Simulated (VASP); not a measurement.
# ZnAg in VASP: notebook

ZnAg is run at these levels: r2SCAN; tasks: single point.

Everything below comes from runs of VASP 6.6.1. Logs are shortened: lines on timing, memory, paths and dates and some standing lists are left out, and cuts for length are marked.

### 1 The cell of the first run

Symmetry: P4mm, No. 99, tetragonal system. The conventional cell has a = 3.142 Å, b = 3.142 Å, c = 3.142 Å, α = 90.00°, β = 90.00°, γ = 90.00°. Zn (site symmetry 4mm) has 8 Ag at 2.70 to 2.74 Å and 6 Zn at 3.14 Å within 3.6 Å. Ag (site symmetry 4mm) has 8 Zn at 2.70 to 2.74 Å and 6 Ag at 3.14 Å within 3.6 Å.

### 2 Single point, r2SCAN (atom 1 (Zn) moved by [0.0, 0.0, 0.03] A)

File POSCAR:

```
ZnAg
1.0
    3.1423359700      0.0000000000      0.0000000000
    0.0000000000      3.1423359700      0.0000000000
    0.0000000000      0.0000000000      3.1423359700
Zn Ag
1 1
Direct
    0.5000000000      0.5000000000      0.5095470377
    0.0000000000      0.0000000000      0.0000000000
```

File INCAR.step1:

```
  PREC = Accurate
  ENCUT = 520
  ISMEAR = -1
  SIGMA = 0.05
  LREAL = False
  LASPH = True
  NELM = 100
  NBANDS = 18
  GGA = PE
  ALGO = Normal
  EDIFF = 1E-4
  LWAVE = True
  LCHARG = False
```

File INCAR.step2:

```
  PREC = Accurate
  ENCUT = 520
  EDIFF = 1E-7
  ISMEAR = -1
  SIGMA = 0.05
  LREAL = False
  LASPH = True
  NELM = 100
  ALGO = Normal
  ISIF = 2
  LWAVE = False
  LCHARG = False
  METAGGA = R2SCAN
  LMIXTAU = True
  NBANDS = 18
  ISTART = 1
```

File KPOINTS:

```
Automatic mesh
0
Gamma
  12 12 12
```

Potentials or basis: VASP PAW PBE potentials, release 64 (Zn, Ag).

Run with:

```bash
$ cat potpaw_PBE.64/Zn/POTCAR potpaw_PBE.64/Ag/POTCAR > POTCAR
$ cp INCAR.step1 INCAR
$ mpirun -np 1 vasp_std > vasp.out
$ cp INCAR.step2 INCAR
$ mpirun -np 1 vasp_std > vasp.out
```

OUTCAR:

```text
PREC = Accurate
   ENCUT = 520
   EDIFF = 1E-7
   ISMEAR = -1
   LREAL = False
   LASPH = True
   NELM = 100
   ISIF = 2
   METAGGA = R2SCAN
   ISTART = 1

 ion  position               nearest neighbor table
   1  0.500  0.500  0.510-   2 2.70   2 2.70   2 2.70   2 2.70   2 2.74   2 2.74   2 2.74   2 2.74

   2  0.000  0.000  0.000-   1 2.70   1 2.70   1 2.70   1 2.70   1 2.74   1 2.74   1 2.74   1 2.74

  LATTYP: Found a simple cubic cell.
 ALAT       =     3.1423359700

  Lattice vectors:

 A1 = (   3.1423359700,   0.0000000000,   0.0000000000)
 A2 = (   0.0000000000,   3.1423359700,   0.0000000000)
 A3 = (   0.0000000000,   0.0000000000,   3.1423359700)

Analysis of symmetry for initial positions (statically):
=====================================================================
 Subroutine PRICEL returns:
 Original cell was already a primitive cell.

 Routine SETGRP: Setting up the symmetry group for a
 simple cubic supercell.

 Subroutine GETGRP returns: Found  8 space group operations
 (whereof  8 operations were pure point group operations)
 out of a pool of 48 trial point group operations.

The static configuration has the point symmetry C_4v.

Analysis of symmetry for dynamics (positions and initial velocities):
=====================================================================
 Subroutine PRICEL returns:
 Original cell was already a primitive cell.

 Routine SETGRP: Setting up the symmetry group for a
 simple cubic supercell.

 Subroutine GETGRP returns: Found  8 space group operations
 (whereof  8 operations were pure point group operations)
 out of a pool of 48 trial point group operations.

The dynamic configuration has the point symmetry C_4v.

 Subroutine INISYM returns: Found  8 space group operations
 (whereof  8 operations are pure point group operations),
 and found     1 'primitive' translations

----------------------------------------------------------------------------------------

                                     Primitive cell

  volume of cell :      31.0283

  direct lattice vectors                    reciprocal lattice vectors
     3.142335970  0.000000000  0.000000000     0.318234590  0.000000000  0.000000000
     0.000000000  3.142335970  0.000000000     0.000000000  0.318234590  0.000000000
     0.000000000  0.000000000  3.142335970     0.000000000  0.000000000  0.318234590

  length of vectors
     3.142335970  3.142335970  3.142335970     0.318234590  0.318234590  0.318234590

  position of ions in fractional coordinates (direct lattice)
     0.500000000  0.500000000  0.509547038
     0.000000000  0.000000000  0.000000000

  ion indices of the primitive-cell ions
   primitive index   ion index
                 1           1
                 2           2

----------------------------------------------------------------------------------------

 KPOINTS: Automatic mesh

Automatic generation of k-mesh.
 Grid dimensions read from file:
 generate k-points for:   12   12   12

 Generating k-lattice:

  Cartesian coordinates                     Fractional coordinates (reciprocal lattice)
     0.026519549  0.000000000  0.000000000     0.083333333  0.000000000  0.000000000
     0.000000000  0.026519549  0.000000000     0.000000000  0.083333333  0.000000000
     0.000000000  0.000000000  0.026519549     0.000000000  0.000000000  0.083333333

  Length of vectors
     0.026519549  0.026519549  0.026519549

  Shift w.r.t. Gamma in fractional coordinates (k-lattice)
     0.000000000  0.000000000  0.000000000

 Subroutine IBZKPT returns following result:
 ===========================================

 Found    196 irreducible k-points:

 Following reciprocal coordinates:
            Coordinates               Weight
  0.000000  0.000000  0.000000      1.000000
  0.083333  0.000000  0.000000      4.000000
  0.000000  0.000000  0.083333      2.000000
  0.166667  0.000000  0.000000      4.000000
  0.000000  0.000000  0.166667      2.000000
  0.250000  0.000000  0.000000      4.000000
[... 16 lines left out ...]
  0.000000  0.333333  0.083333      8.000000
  0.083333  0.000000  0.333333      8.000000
 [... further k-points ...]
   k-points           NKPTS =    196   k-points in BZ     NKDIM =    196   number of bands    NBANDS=     18
   number of dos      NEDOS =    301   number of ions     NIONS =      2
   total plane-waves  NPLWV =  13824
   dimension x,y,z NGX =    24 NGY =   24 NGZ =   24
   dimension x,y,z NGXF=    48 NGYF=   48 NGZF=   48
   ions per type =               1   1
   NGX,Y,Z   is equivalent  to a cutoff of  12.70, 12.70, 12.70 a.u.
   NGXF,Y,Z  is equivalent  to a cutoff of  25.39, 25.39, 25.39 a.u.
 SYSTEM =  unknown system
   PREC   = accura    normal or accurate (medium, high low for compatibility)
   ISTART =      1    job   : 0-new  1-cont  2-samecut
   ICHARG =      0    charge: 1-file 2-atom 10-const
   ISPIN  =      1    spin polarized calculation?
   LNONCOLLINEAR =      F non collinear calculations
   LSORBIT =      F    spin-orbit coupling
   LASPH  =      T    aspherical Exc in radial PAW
   ENCUT  =  520.0 eV  38.22 Ry    6.18 a.u.   5.84  5.84  5.84*2*pi/ulx,y,z
   NELM   =    100;   NELMIN=  2; NELMDL=  0     # of ELM steps
   EDIFF  = 0.1E-06   stopping-criterion for ELM
   LREAL  =      F    real-space projection
   EDIFFG = 0.1E-05   stopping-criterion for IOM
   NSW    =      0    number of steps for IOM
   IBRION =     -1    ionic relax: 0-MD 1-quasi-New 2-CG
   NFREE  =      0    steps in history (QN), initial steepest desc. (CG)
   ISIF   =      2    stress and relaxation
   ISYM   =      2    0-nonsym 1-usesym 2-fastsym
   POTIM  = 0.5000    time-step for ionic-motion
   TEBEG  =    0.0;   TEEND  =   0.0 temperature during run
   PSTRESS=    0.0 pullay stress
   NELECT =      23.0000    total number of electrons
   NUPDOWN=      -1.0000    fix difference up-down
   EMIN   =  10.00;   EMAX   =-10.00  energy-range for DOS
   EFERMI =   0.00;   METHOD = LEGACY
   ISMEAR =    -1;   SIGMA  =   0.05  broadening in eV -4-tet -1-fermi 0-gaus
   EFERMI_NEDOS =   21; number of points for ismear=-14 and -15
   IALGO  =     38    algorithm
   IMIX   =      4    mixing-type and parameters
     AMIX     =   0.40;   BMIX     =  1.00
     AMIX_MAG =   1.60;   BMIX_MAG =  1.00
  volume/ion in A,a.u.               =      15.51       104.69
  Fermi-wavevector in a.u.,A,eV,Ry     =   1.481602  2.799821 29.866745  2.195144
  Thomas-Fermi vector in A             =   2.595492
   LORBIT       =      0    0 simple, 1 ext, 2 COOP (PROOUT), +10 PAW based schemes
   METAGGA = R2SCAN    functional components
   LHFCALC =     F    Hartree Fock is set to
   AEXX    =    0.0000 exact exchange contribution
   IVDW    =     0    specifies the selected vdW correction
   LEPSILON=     F    determine dielectric tensor
   LRPA    =     F    only Hartree local field effects (RPA)
 non-spin polarized calculation
  energy-cutoff  :      520.00
  volume of cell :       31.03
 maximum number of plane-waves:       860
 NGX is ok and might be reduce to    24
   NGX = 11   NGY = 11   NGZ = 11

 number of electron      23.0000008 magnetization

 Free energy of the ion-electron system (eV)
  ---------------------------------------------------
  ext. energy  EPLUGINS =         0.00000000
  ---------------------------------------------------
  free energy    TOTEN  =       -30.31939615 eV

  energy without entropy =      -30.31604036  energy(sigma->0) =      -30.31771826

 E-fermi :   6.3735     XC(G=0): -13.1544

 val. band max:        6.3461509006   @ k =   0.4167   0.2500   0.5000
 cond. band min:       6.3766100706   @ k =   0.5000   0.3333   0.3333
 fundamental gap:      0.0304591700
 Fermi energy:         6.3734919800

 k-point     1 :       0.0000    0.0000    0.0000
  band No.  band energies     occupation
      1      -3.5071      2.00000
      2      -1.9360      2.00000
      3      -1.9328      2.00000
      4      -1.2935      2.00000
      5      -1.2935      2.00000
      6      -1.2935      2.00000
[... 10 lines left out ...]
     17      17.8220      0.00000
     18      26.6193      0.00000

 k-point     2 :       0.0833    0.0000    0.0000
  band No.  band energies     occupation
      1      -3.3864      2.00000
      2      -1.9109      2.00000
      3      -1.9022      2.00000
      4      -1.2956      2.00000
      5      -1.2956      2.00000
      6      -1.2844      2.00000
[... 10 lines left out ...]
     17      18.9167      0.00000
     18      26.0512      0.00000

 k-point     3 :       0.0000    0.0000    0.0833
  band No.  band energies     occupation
      1      -3.3864      2.00000
      2      -1.9130      2.00000
      3      -1.9001      2.00000
      4      -1.2956      2.00000
      5      -1.2956      2.00000
      6      -1.2843      2.00000
[... 10 lines left out ...]
     17      18.9111      0.00000
     18      26.0529      0.00000

 k-point     4 :       0.1667    0.0000    0.0000
  band No.  band energies     occupation
      1      -3.0323      2.00000
      2      -1.8461      2.00000
      3      -1.8108      2.00000
      4      -1.3009      2.00000
      5      -1.3009      2.00000
      6      -1.2591      2.00000
[... 375 lines left out ...]
      4      -1.3381      2.00000
      5      -1.1978      2.00000
      6      -1.1800      2.00000
[... 10 lines left out ...]
     17      20.1498      0.00000
     18      21.6937      0.00000

 k-point    23 :       0.0000    0.3333    0.0833
  band No.  band energies     occupation
      1      -1.8516      2.00000
      2      -1.6390      2.00000
      3      -1.4698      2.00000
      4      -1.3378      2.00000
      5      -1.1974      2.00000
      6      -1.1807      2.00000
[... 10 lines left out ...]
     17      20.1705      0.00000
     18      21.6867      0.00000

 k-point    24 :       0.0833    0.0000    0.3333
  band No.  band energies     occupation
      1      -1.8517      2.00000
      2      -1.6409      2.00000
      3      -1.4690      2.00000
      4      -1.3380      2.00000
      5      -1.1966      2.00000
      6      -1.1800      2.00000
[... 10 lines left out ...]
     17      20.1547      0.00000
     18      21.6878      0.00000

 [... further k-points ...]

------------------------ aborting loop because EDIFF is reached ----------------------------------------

  FORCE on cell =-STRESS in cart. coord.  units (eV):
  Direction    XX          YY          ZZ          XY          YZ          ZX
  --------------------------------------------------------------------------------------
  -------------------------------------------------------------------------------------
  Total        0.0397307      0.0397307      0.0592671      0.0000000      0.0000000      0.0000000
  in kB        2.0515370      2.0515370      3.0603145      0.0000000      0.0000000      0.0000000
  external PRESSURE =       2.3877962 kB  Pullay stress =       0.0000000 kB

 VOLUME and BASIS-vectors are now :
 -----------------------------------------------------------------------------
  energy-cutoff  :      520.00
  volume of cell :       31.03
      direct lattice vectors                 reciprocal lattice vectors
     3.142335970  0.000000000  0.000000000     0.318234590  0.000000000  0.000000000
     0.000000000  3.142335970  0.000000000     0.000000000  0.318234590  0.000000000
     0.000000000  0.000000000  3.142335970     0.000000000  0.000000000  0.318234590

 POSITION                                       TOTAL-FORCE (eV/Angst)
 -----------------------------------------------------------------------------------
      1.57117      1.57117      1.60117         0.000000      0.000000     -0.109142
      0.00000      0.00000      0.00000         0.000000     -0.000000      0.109142
 -----------------------------------------------------------------------------------
    total drift:                                0.000000     -0.000000     -0.001749

  FREE ENERGIE OF THE ION-ELECTRON SYSTEM (eV)
  ---------------------------------------------------
  free  energy   TOTEN  =       -30.3193961483 eV

  energy  without entropy=      -30.3160403645  energy(sigma->0) =      -30.31771826
```

It took 3.4 min on 1 thread of Intel Xeon Platinum 8375C at 2.90GHz (Ice Lake), shared host; peak memory 0.23 GiB.

What came out:

```yaml
Free_energy: -30.3194 eV
Pressure: 0.2 GPa
Largest_force: 0.109 eV/Å
Band_gap_on_the_k_mesh: zero (an odd number of electrons rules out a gap without spin polarisation)
```

Forces on the atoms (eV/Å):
```
Zn   0.000  0.000 -0.109
Ag   0.000  0.000  0.109
```

Caveat: the cell differs from its parent crystal (atom 1 (Zn) moved by [0.0, 0.0, 0.03] A); the PAW data sets were made with another functional, which shifts forces and pressure a little.

[end of part 1 of 2]
